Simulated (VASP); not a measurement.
# CoSi with r2SCAN: from relaxation to properties, part 6 of 7

Wanted: the relaxed cell of CoSi and its properties. The start is a cell from a database of measured crystal structures.

VASP 6.6.1; r2SCAN, spin-polarised from a ferromagnetic start; plane waves and PAW (Co, Si).

Still holding for the runs below: The k-mesh is coarse for a metal.

So far. Step 7 (Field gradients at the nuclei (r2SCAN)): The largest gradient, -24.66 V/Å², sits on Si5 and like sites; the stable nuclei of Si have no quadrupole moment in their ground state, so NMR and NQR don't see it. Step 8 (Volume scan with r2SCAN): The pressure here is 17.93 GPa.

The database entry behind the starting cell differs from later determinations by our own check (0.1 to 0.3 % short, probably kX units), so it need not match the best structure at ambient conditions.

## Step 9: Volume scan with r2SCAN (run 2)

INCAR

```
SYSTEM = CoSi
PREC = Accurate
ENCUT = 400
EDIFF = 1E-06
NELM = 100
ISMEAR = 0
SIGMA = 0.05
LREAL = .FALSE.
ALGO = Normal
METAGGA = R2SCAN
LASPH = .TRUE.
NBANDS = 43
ISPIN = 2
MAGMOM = 2 2 2 2 0 0 0 0
LMAXMIX = 4
LORBIT = 11
LWAVE = .FALSE.
LCHARG = .FALSE.
KPAR = 4
ISIF = 2
```

POSCAR

```
CoSi
1.0
    4.3226999656      0.0000000000      0.0000000000
    0.0000000000      4.3226999656      0.0000000000
    0.0000000000      0.0000000000      4.3226999656
Co Si
4 4
Direct
    0.1457834734      0.1457834734      0.1457834734
    0.3542165266      0.8542165266      0.6457834734
    0.6457834734      0.3542165266      0.8542165266
    0.8542165266      0.6457834734      0.3542165266
    0.8436127165      0.8436127165      0.8436127165
    0.6563872835      0.1563872835      0.3436127165
    0.3436127165      0.6563872835      0.1563872835
    0.1563872835      0.3436127165      0.6563872835
```

KPOINTS

```
Automatic mesh
0
Gamma
5 5 5
0 0 0
```

The projector-augmented-wave data sets are Co and Si (PBE family, release 64).

Started as:

```bash
$ mpirun -np 4 vasp_std
```

What it wrote:

```text
[... set-up lines as in an earlier step ...]
 entering main loop
       N       E                     dE             d eps       ncg     rms          rms(c)
DAV:   1     0.289868796305E+03    0.28987E+03   -0.18294E+04  1892   0.119E+03
DAV:   2    -0.743466258556E+02   -0.36422E+03   -0.33685E+03  1898   0.299E+02
DAV:   3    -0.102022036998E+03   -0.27675E+02   -0.26030E+02  2055   0.985E+01
DAV:   4    -0.102812556953E+03   -0.79052E+00   -0.78456E+00  2280   0.163E+01
DAV:   5    -0.102840446908E+03   -0.27890E-01   -0.27876E-01  2469   0.272E+00    0.354E+01
DAV:   6    -0.102885319584E+03   -0.44873E-01   -0.74961E+01  2178   0.127E+02    0.289E+01
DAV:   7    -0.914547660848E+02    0.11431E+02   -0.31316E+01  2186   0.850E+01    0.921E+00
DAV:   8    -0.919281507212E+02   -0.47338E+00   -0.26359E+00  2608   0.987E+00    0.496E+00
DAV:   9    -0.918359910041E+02    0.92160E-01   -0.27695E-01  2319   0.639E+00    0.210E+00
DAV:  10    -0.918373575465E+02   -0.13665E-02   -0.55707E-02  2656   0.226E+00    0.700E-01
DAV:  11    -0.918373538265E+02    0.37200E-05   -0.52065E-03  2832   0.854E-01    0.321E-01
DAV:  12    -0.918379205276E+02   -0.56670E-03   -0.12657E-03  2615   0.442E-01    0.172E-01
DAV:  13    -0.918379200415E+02    0.48607E-06   -0.37260E-04  2698   0.190E-01    0.689E-02
DAV:  14    -0.918379753711E+02   -0.55330E-04   -0.94893E-05  2223   0.112E-01    0.268E-02
DAV:  15    -0.918379803589E+02   -0.49878E-05   -0.77066E-06  2426   0.271E-02    0.816E-03
DAV:  16    -0.918379808437E+02   -0.48482E-06   -0.11093E-06  1102   0.933E-03
   1 F= -.91837981E+02 E0= -.91837585E+02  d E =-.792537E-03  mag=    -0.0001
```

Run time: 66 s. Hardware: 4 MPI ranks of Intel Xeon Platinum 8375C at 2.90GHz (Ice Lake), shared host; peak memory 0.77 GiB.

OUTCAR, selected parts (step 9):

```text
   ENCUT  =  400.0 eV  29.40 Ry    5.42 a.u.   7.05  7.05  7.05*2*pi/ulx,y,z

   NELECT =      52.0000    total number of electrons

 E-fermi :  13.2206

 spin component 1
 k-point     1 :       0.0000    0.0000    0.0000
  band No.  band energies     occupation
    ...
     23      12.2741      1.00000
     24      12.2741      1.00000
     25      13.2077      0.64251
     26      13.2077      0.64251
     27      13.2077      0.64251
     28      16.2670      0.00000
     29      16.2670      0.00000
     30      16.2670      0.00000
     31      16.4893      0.00000
     32      16.4893      0.00000
    ...

 k-point     2 :       0.2000    0.0000    0.0000
  band No.  band energies     occupation
    ...
     22      12.1957      1.00000
     23      12.2910      1.00000
     24      12.4072      1.00000
     25      12.8846      1.00000
     26      13.0789      0.99997
     27      13.8378      0.00000
     28      15.3983      0.00000
     29      15.4324      0.00000
     30      15.6809      0.00000
     31      16.0256      0.00000
    ...

  Total        5.6719083      5.6719083      5.6719083      0.0000000     -0.0000000      0.0000000
  in kB      112.5056937    112.5056937    112.5056937      0.0000000     -0.0000000      0.0000000
  external PRESSURE =     112.5056937 kB  Pullay stress =       0.0000000 kB

 POSITION                                       TOTAL-FORCE (eV/Angst)
 -----------------------------------------------------------------------------------
      0.63018      0.63018      0.63018         0.055576      0.055576      0.055576
      1.53117      3.69252      2.79153        -0.055576     -0.055576      0.055576
      2.79153      1.53117      3.69252         0.055576     -0.055576     -0.055576
      3.69252      2.79153      1.53117        -0.055576      0.055576     -0.055576
      3.64668      3.64668      3.64668         0.036394      0.036394      0.036394
      2.83737      0.67602      1.48533        -0.036394     -0.036394      0.036394
      1.48533      2.83737      0.67602         0.036394     -0.036394     -0.036394
      0.67602      1.48533      2.83737        -0.036394      0.036394     -0.036394
 -----------------------------------------------------------------------------------
    total drift:                                0.000000      0.000001      0.000000

  FREE ENERGIE OF THE ION-ELECTRON SYSTEM (eV)
  ---------------------------------------------------
  free  energy   TOTEN  =       -91.8379808437 eV

  energy  without entropy=      -91.8371883069  energy(sigma->0) =      -91.83758458

[... 6 parts as in an earlier step ...]

[... 16 further parts left out ...]
```

This step gave:

```yaml
free_energy_toten: -91.8380 eV
energy_at_zero_smearing: -91.8376 eV
fermi_energy: 13.22 eV
pressure: 11.25 GPa
```

Force by atom:

| atom | x (eV/Å) | y (eV/Å) | z (eV/Å) | size |
| --- | --- | --- | --- | --- |
| Co1 | 0.0556 | 0.0556 | 0.0556 | 0.0963 |
| Co2 | -0.0556 | -0.0556 | 0.0556 | 0.0963 |
| Co3 | 0.0556 | -0.0556 | -0.0556 | 0.0963 |
| Co4 | -0.0556 | 0.0556 | -0.0556 | 0.0963 |
| Si5 | 0.0364 | 0.0364 | 0.0364 | 0.0630 |
| Si6 | -0.0364 | -0.0364 | 0.0364 | 0.0630 |
| Si7 | 0.0364 | -0.0364 | -0.0364 | 0.0630 |
| Si8 | -0.0364 | 0.0364 | -0.0364 | 0.0630 |

The pressure falls from 17.93 to 11.25 GPa.

The run ends at a pressure of 11.25 GPa, with forces up to 0.096 eV/Å.

## Step 10: Volume scan with r2SCAN (run 3)

INCAR is that of step 9.

Edit POSCAR of step 9 so:

```diff
@@ -2,5 +2,5 @@
 1.0
-    4.3226999656      0.0000000000      0.0000000000
-    0.0000000000      4.3226999656      0.0000000000
-    0.0000000000      0.0000000000      4.3226999656
+    4.3525126315      0.0000000000      0.0000000000
+    0.0000000000      4.3525126315      0.0000000000
+    0.0000000000      0.0000000000      4.3525126315
 Co Si
```

KPOINTS is that of step 9.

Started as:

```bash
$ mpirun -np 4 vasp_std
```

What it wrote:

```text
[... set-up lines as in an earlier step ...]
 entering main loop
       N       E                     dE             d eps       ncg     rms          rms(c)
DAV:   1     0.291469597808E+03    0.29147E+03   -0.18279E+04  1892   0.119E+03
DAV:   2    -0.734528221332E+02   -0.36492E+03   -0.33763E+03  1898   0.300E+02
DAV:   3    -0.102202375978E+03   -0.28750E+02   -0.26972E+02  2115   0.994E+01
DAV:   4    -0.103040598085E+03   -0.83822E+00   -0.83285E+00  2264   0.166E+01
[...]
DAV:  15    -0.919293695422E+02   -0.79761E-05   -0.79185E-06  2277   0.232E-02    0.904E-03
DAV:  16    -0.919293709119E+02   -0.13697E-05   -0.11328E-06  1105   0.104E-02    0.286E-03
DAV:  17    -0.919293709972E+02   -0.85297E-07   -0.37794E-07  1090   0.423E-03
   1 F= -.91929371E+02 E0= -.91928957E+02  d E =-.827884E-03  mag=    -0.0001
```

The job ended after 58 s (4 MPI ranks; peak memory 0.77 GiB; 3.8 min of CPU time).

Parts of OUTCAR (step 10):

```text
  Total        2.7184969      2.7184969      2.7184969     -0.0000000      0.0000000      0.0000000
  in kB       52.8225433     52.8225433     52.8225433     -0.0000000      0.0000000      0.0000000
  external PRESSURE =      52.8225433 kB  Pullay stress =       0.0000000 kB

 POSITION                                       TOTAL-FORCE (eV/Angst)
 -----------------------------------------------------------------------------------
      0.63452      0.63452      0.63452         0.026789      0.026789      0.026789
      1.54173      3.71799      2.81078        -0.026789     -0.026789      0.026789
      2.81078      1.54173      3.71799         0.026789     -0.026789     -0.026789
      3.71799      2.81078      1.54173        -0.026789      0.026789     -0.026789
      3.67184      3.67184      3.67184         0.019749      0.019749      0.019749
      2.85693      0.68068      1.49558        -0.019749     -0.019749      0.019749
      1.49558      2.85693      0.68068         0.019749     -0.019749     -0.019749
      0.68068      1.49558      2.85693        -0.019749      0.019749     -0.019749
 -----------------------------------------------------------------------------------
    total drift:                                0.000001      0.000001      0.000000

  FREE ENERGIE OF THE ION-ELECTRON SYSTEM (eV)
  ---------------------------------------------------
  free  energy   TOTEN  =       -91.9293709972 eV

  energy  without entropy=      -91.9285431133  energy(sigma->0) =      -91.92895706

[... 2 parts as in an earlier step ...]

[... 2 further parts left out ...]
[key lines of the parts left out:]
E-fermi :  12.8810
```

The pressure falls from 11.25 to 5.28 GPa.

The run ends at a pressure of 5.28 GPa, with forces up to 0.046 eV/Å.

## Step 11: Volume scan with r2SCAN (run 4)

INCAR is that of step 10.

Edit POSCAR of step 10 so:

```diff
@@ -2,5 +2,5 @@
 1.0
-    4.3525126315      0.0000000000      0.0000000000
-    0.0000000000      4.3525126315      0.0000000000
-    0.0000000000      0.0000000000      4.3525126315
+    4.3819223928      0.0000000000      0.0000000000
+    0.0000000000      4.3819223928      0.0000000000
+    0.0000000000      0.0000000000      4.3819223928
 Co Si
```

KPOINTS is that of step 10.

Started as:

```bash
$ mpirun -np 4 vasp_std
```

What it wrote:

```text
[... set-up lines as in an earlier step ...]
 entering main loop
       N       E                     dE             d eps       ncg     rms          rms(c)
[... 17 cycles as in an earlier step ...]
   1 F= -.91960856E+02 E0= -.91960421E+02  d E =-.869183E-03  mag=    -0.0001
```

It took 80 s on 4 MPI ranks; peak memory 0.84 GiB.

From OUTCAR (step 11):

```text
[... 7 parts as in an earlier step ...]

[... 1 further part left out ...]
[key lines of the parts left out:]
E-fermi :  12.5544
```

The pressure falls from 5.28 to -0.07 GPa, so it vanishes between these two volumes.

## Step 12: Volume scan with r2SCAN (run 5)

INCAR is that of step 11.

Edit POSCAR of step 11 so:

```diff
@@ -2,5 +2,5 @@
 1.0
-    4.3819223928      0.0000000000      0.0000000000
-    0.0000000000      4.3819223928      0.0000000000
-    0.0000000000      0.0000000000      4.3819223928
+    4.4109425921      0.0000000000      0.0000000000
+    0.0000000000      4.4109425921      0.0000000000
+    0.0000000000      0.0000000000      4.4109425921
 Co Si
```

KPOINTS is that of step 11.

Started as:

```bash
$ mpirun -np 4 vasp_std
```

What it wrote:

```text
[... set-up lines as in an earlier step ...]
 entering main loop
       N       E                     dE             d eps       ncg     rms          rms(c)
DAV:   1     0.285649734544E+03    0.28565E+03   -0.18408E+04  1892   0.118E+03
DAV:   2    -0.749827831177E+02   -0.36063E+03   -0.33477E+03  1901   0.296E+02
DAV:   3    -0.102557885251E+03   -0.27575E+02   -0.25812E+02  2109   0.972E+01
DAV:   4    -0.103337531093E+03   -0.77965E+00   -0.77479E+00  2247   0.160E+01
[...]
DAV:  15    -0.919393732509E+02   -0.12165E-04   -0.11043E-05  2175   0.246E-02    0.100E-02
DAV:  16    -0.919393750640E+02   -0.18131E-05   -0.21598E-06  1520   0.114E-02    0.309E-03
DAV:  17    -0.919393754864E+02   -0.42246E-06   -0.32126E-07  1090   0.415E-03
   1 F= -.91939375E+02 E0= -.91938917E+02  d E =-.917735E-03  mag=    -0.0001
```

Wall time 75 s (4 MPI ranks); peak memory 0.85 GiB.

Parts of OUTCAR (step 12):

```text
  Total       -2.5965389     -2.5965389     -2.5965389     -0.0000000     -0.0000000      0.0000000
  in kB      -48.4742618    -48.4742618    -48.4742618     -0.0000000     -0.0000000      0.0000000
  external PRESSURE =     -48.4742618 kB  Pullay stress =       0.0000000 kB

 POSITION                                       TOTAL-FORCE (eV/Angst)
 -----------------------------------------------------------------------------------
      0.64304      0.64304      0.64304        -0.024651     -0.024651     -0.024651
      1.56243      3.76790      2.84851         0.024651      0.024651     -0.024651
      2.84851      1.56243      3.76790        -0.024651      0.024651      0.024651
      3.76790      2.84851      1.56243         0.024651     -0.024651      0.024651
      3.72113      3.72113      3.72113        -0.009938     -0.009938     -0.009938
      2.89529      0.68982      1.51566         0.009938      0.009938     -0.009938
      1.51566      2.89529      0.68982        -0.009938      0.009938      0.009938
      0.68982      1.51566      2.89529         0.009938     -0.009938      0.009938
 -----------------------------------------------------------------------------------
    total drift:                                0.000000      0.000000      0.000000

  FREE ENERGIE OF THE ION-ELECTRON SYSTEM (eV)
  ---------------------------------------------------
  free  energy   TOTEN  =       -91.9393754864 eV

  energy  without entropy=      -91.9384577514  energy(sigma->0) =      -91.93891662

 magnetization (x)
# of ion       s       p       d       tot
------------------------------------------
    1        0.000   0.000  -0.000  -0.000
    2        0.000   0.000  -0.000  -0.000
    3        0.000   0.000  -0.000  -0.000
    4        0.000   0.000  -0.000  -0.000
    5       -0.000   0.000   0.000   0.000
    6       -0.000   0.000   0.000   0.000
    7       -0.000   0.000   0.000   0.000
    8       -0.000   0.000   0.000   0.000
--------------------------------------------------
tot          0.000   0.000  -0.000  -0.000

[... 1 part as in an earlier step ...]

[... 2 further parts left out ...]
[key lines of the parts left out:]
E-fermi :  12.2400
```

The pressure falls from -0.07 to -4.85 GPa.

The run ends at a pressure of -4.85 GPa, with forces up to 0.043 eV/Å.

## Step 13: Volume scan with r2SCAN (run 6)

INCAR is that of step 12.

Edit POSCAR of step 12 so:

```diff
@@ -2,5 +2,5 @@
 1.0
-    4.4109425921      0.0000000000      0.0000000000
-    0.0000000000      4.4109425921      0.0000000000
-    0.0000000000      0.0000000000      4.4109425921
+    4.4395858791      0.0000000000      0.0000000000
+    0.0000000000      4.4395858791      0.0000000000
+    0.0000000000      0.0000000000      4.4395858791
 Co Si
```

KPOINTS is that of step 12.

Started as:

```bash
$ mpirun -np 4 vasp_std
```

What it wrote:

```text
[... set-up lines as in an earlier step ...]
 entering main loop
       N       E                     dE             d eps       ncg     rms          rms(c)
DAV:   1     0.283284083246E+03    0.28328E+03   -0.18333E+04  1892   0.117E+03
DAV:   2    -0.750090180776E+02   -0.35829E+03   -0.33249E+03  1904   0.294E+02
DAV:   3    -0.102602259424E+03   -0.27593E+02   -0.25783E+02  2114   0.968E+01
DAV:   4    -0.103409303756E+03   -0.80704E+00   -0.80107E+00  2250   0.161E+01
[...]
DAV:  15    -0.918703910477E+02   -0.99213E-05   -0.74016E-06  2017   0.207E-02    0.985E-03
DAV:  16    -0.918703932513E+02   -0.22036E-05   -0.28534E-06  1616   0.199E-02    0.465E-03
DAV:  17    -0.918703936700E+02   -0.41865E-06   -0.45307E-07  1090   0.472E-03
   1 F= -.91870394E+02 E0= -.91869907E+02  d E =-.973819E-03  mag=    -0.0000
```

The job ended after 75 s (4 MPI ranks; peak memory 0.85 GiB; 4.9 min of CPU time).

Parts of OUTCAR (step 13):

```text
  Total       -4.9741618     -4.9741618     -4.9741618     -0.0000000     -0.0000000      0.0000000
  in kB      -91.0758227    -91.0758227    -91.0758227     -0.0000000     -0.0000000      0.0000000
  external PRESSURE =     -91.0758227 kB  Pullay stress =       0.0000000 kB

 POSITION                                       TOTAL-FORCE (eV/Angst)
 -----------------------------------------------------------------------------------
      0.64722      0.64722      0.64722        -0.048071     -0.048071     -0.048071
      1.57257      3.79237      2.86701         0.048071      0.048071     -0.048071
      2.86701      1.57257      3.79237        -0.048071      0.048071      0.048071
      3.79237      2.86701      1.57257         0.048071     -0.048071      0.048071
      3.74529      3.74529      3.74529        -0.023502     -0.023502     -0.023502
      2.91409      0.69429      1.52550         0.023502      0.023502     -0.023502
      1.52550      2.91409      0.69429        -0.023502      0.023502      0.023502
      0.69429      1.52550      2.91409         0.023502     -0.023502      0.023502
 -----------------------------------------------------------------------------------
    total drift:                                0.000000      0.000001      0.000000

  FREE ENERGIE OF THE ION-ELECTRON SYSTEM (eV)
  ---------------------------------------------------
  free  energy   TOTEN  =       -91.8703936700 eV

  energy  without entropy=      -91.8694198509  energy(sigma->0) =      -91.86990676

 magnetization (x)
# of ion       s       p       d       tot
------------------------------------------
    1        0.000   0.000   0.000   0.000
    2        0.000   0.000   0.000   0.000
    3        0.000   0.000   0.000   0.000
    4        0.000   0.000   0.000   0.000
    5       -0.000  -0.000   0.000  -0.000
    6       -0.000  -0.000   0.000  -0.000
    7       -0.000  -0.000   0.000  -0.000
    8       -0.000  -0.000   0.000  -0.000
--------------------------------------------------
tot         -0.000  -0.000   0.000   0.000

[... 1 part as in an earlier step ...]

[... 2 further parts left out ...]
[key lines of the parts left out:]
E-fermi :  11.9370
```

The pressure falls from -4.85 to -9.11 GPa.

The run ends at a pressure of -9.11 GPa, with forces up to 0.083 eV/Å.

## Step 14: Volume scan with r2SCAN (run 7)

A prediction first. A parabola through the 6 pressures of evenly scaled cells so far, P = -0.08 -253.5 t +604 t² GPa with t = ln(V/V₁) and V₁ the volume at scale 1, gives -12.80 GPa at t = +0.0583.

INCAR is that of step 13.

Edit POSCAR of step 13 so:

```diff
@@ -2,5 +2,5 @@
 1.0
-    4.4395858791      0.0000000000      0.0000000000
-    0.0000000000      4.4395858791      0.0000000000
-    0.0000000000      0.0000000000      4.4395858791
+    4.4678642586      0.0000000000      0.0000000000
+    0.0000000000      4.4678642586      0.0000000000
+    0.0000000000      0.0000000000      4.4678642586
 Co Si
```

KPOINTS is that of step 13.

Started as:

```bash
$ mpirun -np 4 vasp_std
```

What it wrote:

```text
[... set-up lines as in an earlier step ...]
 entering main loop
       N       E                     dE             d eps       ncg     rms          rms(c)
DAV:   1     0.277403723203E+03    0.27740E+03   -0.18216E+04  1892   0.116E+03
DAV:   2    -0.761823014400E+02   -0.35359E+03   -0.32789E+03  1895   0.291E+02
DAV:   3    -0.102658106057E+03   -0.26476E+02   -0.24760E+02  2140   0.950E+01
DAV:   4    -0.103438713718E+03   -0.78061E+00   -0.77492E+00  2280   0.157E+01
[...]
DAV:  15    -0.917587107853E+02   -0.78737E-05   -0.12889E-05  2107   0.299E-02    0.856E-03
DAV:  16    -0.917587131001E+02   -0.23149E-05   -0.17259E-06  1407   0.115E-02    0.380E-03
DAV:  17    -0.917587135175E+02   -0.41739E-06   -0.35795E-07  1078   0.519E-03
   1 F= -.91758714E+02 E0= -.91758195E+02  d E =-.103784E-02  mag=    -0.0000
```

Wall time 84 s (4 MPI ranks); peak memory 0.84 GiB; 5.5 min of CPU time.

Parts of OUTCAR (step 14):

```text
  Total       -7.1935332     -7.1935332     -7.1935332      0.0000000     -0.0000000      0.0000000
  in kB     -129.2268994   -129.2268994   -129.2268994      0.0000000     -0.0000000      0.0000000
  external PRESSURE =    -129.2268994 kB  Pullay stress =       0.0000000 kB

 POSITION                                       TOTAL-FORCE (eV/Angst)
 -----------------------------------------------------------------------------------
      0.65134      0.65134      0.65134        -0.069609     -0.069609     -0.069609
      1.58259      3.81652      2.88527         0.069609      0.069609     -0.069609
      2.88527      1.58259      3.81652        -0.069609      0.069609      0.069609
      3.81652      2.88527      1.58259         0.069609     -0.069609      0.069609
      3.76915      3.76915      3.76915        -0.036429     -0.036429     -0.036429
      2.93265      0.69872      1.53521         0.036429      0.036429     -0.036429
      1.53521      2.93265      0.69872        -0.036429      0.036429      0.036429
      0.69872      1.53521      2.93265         0.036429     -0.036429      0.036429
 -----------------------------------------------------------------------------------
    total drift:                               -0.000000      0.000001     -0.000000

  FREE ENERGIE OF THE ION-ELECTRON SYSTEM (eV)
  ---------------------------------------------------
  free  energy   TOTEN  =       -91.7587135175 eV

  energy  without entropy=      -91.7576756748  energy(sigma->0) =      -91.75819460

[... 2 parts as in an earlier step ...]

[... 2 further parts left out ...]
[key lines of the parts left out:]
E-fermi :  11.6448
```

The pressure falls from -9.11 to -12.92 GPa. The parabola predicted -12.80 GPa, +0.12 GPa off.

(Part 6 of 7 ends here.)

[Lines on the potential files, build, host, timing and source positions are cut from VASP's logs without a mark.]

[Logs are printed without paths, hosts, clocks, repeated set-up lines and the standing remarks that a program may print on its own settings, such as how far it seeks lower states.]

[Hosts, paths, dates, database ids (printed as entryN), source tags and the programs' standing remarks are cut or masked in the printed files.]

[A measured line is paired with the nearest computed mode of its activity, which favours agreement.]

[In band tables of VASP the shares of atoms and orbitals are scaled to a sum of 1 inside the atoms' spheres.]
